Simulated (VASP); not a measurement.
# Ge: molecular dynamics with a thermostat

Ge, Ia-3 (no. 206), 16 atoms in the cell. PBE, molecular dynamics; PAW potentials Ge (PBE set).

Ensemble: Nose-Hoover chain; Temperature set (K): 600.

## Input

INCAR:
```
ALGO     = Fast           # electronic algorithm
EDIFF    = 1E-6           # SCF threshold, eV
ENCUT    = 200            # plane-wave cutoff, eV
GGA      = PE             # functional
IBRION   = 0              # ionic algorithm
ISIF     = 2              # what is computed and relaxed
ISMEAR   = -1             # smearing method
ISYM     = 0            
KPAR     = 2            
LASPH    = True           # aspherical terms in the spheres
LCHARG   = False          # write CHGCAR
LREAL    = Auto         
LWAVE    = False          # write WAVECAR
MDALGO   = 4            
NELM     = 60             # most SCF steps
NELMIN   = 4            
NHC_NCHAINS= 3            
NHC_PERIOD= 30           
NSW      = 60             # ionic steps
POTIM    = 3.0            # step
PREC     = Normal         # precision mode
RANDOM_SEED= 685289 0 0   
SIGMA    = 0.05           # smearing width, eV
TEBEG    = 600           
```

KPOINTS:
```
k-points
0
Monkhorst-Pack
  2 2 2
```

POSCAR:
```
Ge
1.0
    6.9683405600      0.0000000000      0.0000000000
    0.0000000000      6.9683405600      0.0000000000
    0.0000000000      0.0000000000      6.9683405600
Ge
16
Direct
    0.1494495400      0.1494495400      0.1494495400
    0.3505504600      0.1494495400      0.8505504600
    0.1494495400      0.8505504600      0.3505504600
    0.8505504600      0.3505504600      0.1494495400
    0.3505504600      0.3505504600      0.3505504600
    0.6494495400      0.8505504600      0.1494495400
    0.8505504600      0.1494495400      0.6494495400
    0.1494495400      0.6494495400      0.8505504600
    0.6494495400      0.6494495400      0.6494495400
    0.8505504600      0.6494495400      0.3505504600
    0.6494495400      0.3505504600      0.8505504600
    0.3505504600      0.8505504600      0.6494495400
    0.8505504600      0.8505504600      0.8505504600
    0.1494495400      0.3505504600      0.6494495400
    0.3505504600      0.6494495400      0.1494495400
    0.6494495400      0.1494495400      0.3505504600
```

Commands:
```
cat potpaw_PBE.64/Ge/POTCAR > POTCAR
mpirun -np 2 vasp_std > vasp.out
```

## Result

- Mean temperature (K): 331
- Spread of the conserved energy (meV/atom): 0.69
- Rise of the mean potential energy above the start (meV/atom): 47.5
- Electronic steps per ionic step after the first: 4.5

Course of the run:

| Time (fs) | Temperature (K) | Potential energy less the first (meV/atom) | Conserved energy less the first (meV/atom) |
|---|---|---|---|
| 3 | 602 | 0.0 | 0.00 |
| 18 | 469 | 16.3 | 0.10 |
| 30 | 283 | 39.3 | 0.26 |
| 45 | 233 | 46.4 | 0.34 |
| 57 | 314 | 38.4 | 0.44 |
| 72 | 371 | 35.8 | 0.63 |
| 84 | 359 | 41.3 | 0.69 |
| 99 | 341 | 48.5 | 0.63 |
| 111 | 314 | 55.3 | 0.55 |
| 126 | 277 | 63.3 | 0.49 |
| 138 | 283 | 64.9 | 0.45 |
| 153 | 290 | 66.8 | 0.45 |
| 165 | 278 | 70.6 | 0.49 |
| 180 | 300 | 70.8 | 0.55 |

REPORT:
```
MDALGO =   4
           NHC_NCHAINS =   3
            NHC_PERIOD =    30
            NHC_NRESPA =    1
                NHC_NS =  1
               SCALING =       0
                 CNEXP =     9.000   14.000
           RANDOM_SEED =            685289                0                0

   original number of atomic DOF:         45
   number of independent constraints:      0
   number of active DOF:                  45

========================================
         MD step No.       1
========================================

  Atomic velocities initialized by STEP_tb

  >Nose-Hoover_chains
                       xs       vs(fs^-1)
   nhc_s>   0.46605704E-06   0.62134437E-06
   nhc_s>  -0.13889371E-03  -0.18519803E-03
   nhc_s>  -0.13888889E-03  -0.18515946E-03

  >Energies
                    E_tot             E_pot             E_kin               EPS                ES
   e_b>   -0.68823167E+02   -0.69990418E+02    0.11672496E+01    0.14364949E-04   -0.13278187E-04

  >Temperature
               T_sim     T_inst
   tmprt>    600.000    602.013

           RANDOM_SEED =            685289               96                0

[... steps left out ...]

========================================
         MD step No.      60
========================================

  >Nose-Hoover_chains
                       xs       vs(fs^-1)
   nhc_s>  -0.45074060E+00  -0.30494894E-02
   nhc_s>   0.20863573E+01   0.14469672E-01
   nhc_s>   0.79601837E+00   0.32641250E-01

  >Energies
                    E_tot             E_pot             E_kin               EPS                ES
   e_b>   -0.68819754E+02   -0.68857237E+02    0.58260683E+00    0.35458015E+00   -0.89970426E+00

  >Temperature
               T_sim     T_inst
   tmprt>    600.000    300.481

           RANDOM_SEED =            685289               96                0
```

OSZICAR:
```
N       E                     dE             d eps       ncg     rms          rms(c)
DAV:   1     0.129732820956E+03    0.12973E+03   -0.13618E+04   328   0.596E+02
DAV:   2    -0.581465198427E+02   -0.18788E+03   -0.17930E+03   405   0.134E+02
DAV:   3    -0.702418693598E+02   -0.12095E+02   -0.11760E+02   400   0.348E+01
DAV:   4    -0.704839993691E+02   -0.24213E+00   -0.24046E+00   384   0.484E+00
DAV:   5    -0.704901475521E+02   -0.61482E-02   -0.61374E-02   408   0.603E-01    0.797E+00
RMM:   6    -0.701427293084E+02    0.34742E+00   -0.24124E-01   328   0.150E+00    0.484E+00
RMM:   7    -0.699905754000E+02    0.15215E+00   -0.52403E-01   328   0.234E+00    0.370E-01
RMM:   8    -0.699894244095E+02    0.11510E-02   -0.62071E-02   328   0.919E-01    0.110E-01
RMM:   9    -0.699902806898E+02   -0.85628E-03   -0.13068E-02   336   0.325E-01    0.716E-02
RMM:  10    -0.699903619764E+02   -0.81287E-04   -0.15914E-03   328   0.143E-01    0.143E-02
RMM:  11    -0.699904102946E+02   -0.48318E-04   -0.48412E-04   336   0.631E-02    0.541E-03
RMM:  12    -0.699904147221E+02   -0.44275E-05   -0.67511E-05   329   0.251E-02    0.241E-03
[... left out ...]
     58 T=   282. E= -.68814879E+02 F= -.68842576E+02 E0= -.68837938E+02  EK= 0.55257E+00 SP= -.87E+00 SK= 0.35E+00
     59 T=   290. E= -.68814647E+02 F= -.68847139E+02 E0= -.68841592E+02  EK= 0.56724E+00 SP= -.89E+00 SK= 0.35E+00
[... last step whole ...]
       N       E                     dE             d eps       ncg     rms          rms(c)
DAV:   1    -0.688571898774E+02   -0.10052E-01   -0.92886E-04   541   0.866E-01    0.328E-03
RMM:   2    -0.688572299614E+02   -0.40084E-04   -0.36894E-04   328   0.495E-02    0.175E-03
RMM:   3    -0.688572362259E+02   -0.62645E-05   -0.57806E-05   328   0.191E-02    0.134E-03
RMM:   4    -0.688572371553E+02   -0.92939E-06   -0.92652E-06   257   0.778E-03
     60 T=   300. E= -.68814376E+02 F= -.68857237E+02 E0= -.68850724E+02  EK= 0.58798E+00 SP= -.90E+00 SK= 0.35E+00
```

Limits: 180 fs of 16 atoms are too short for converged averages.

VASP 6.6.1 took 467 s on 2 cores (Intel Xeon Platinum 8488C (Sapphire Rapids)), a shared host.
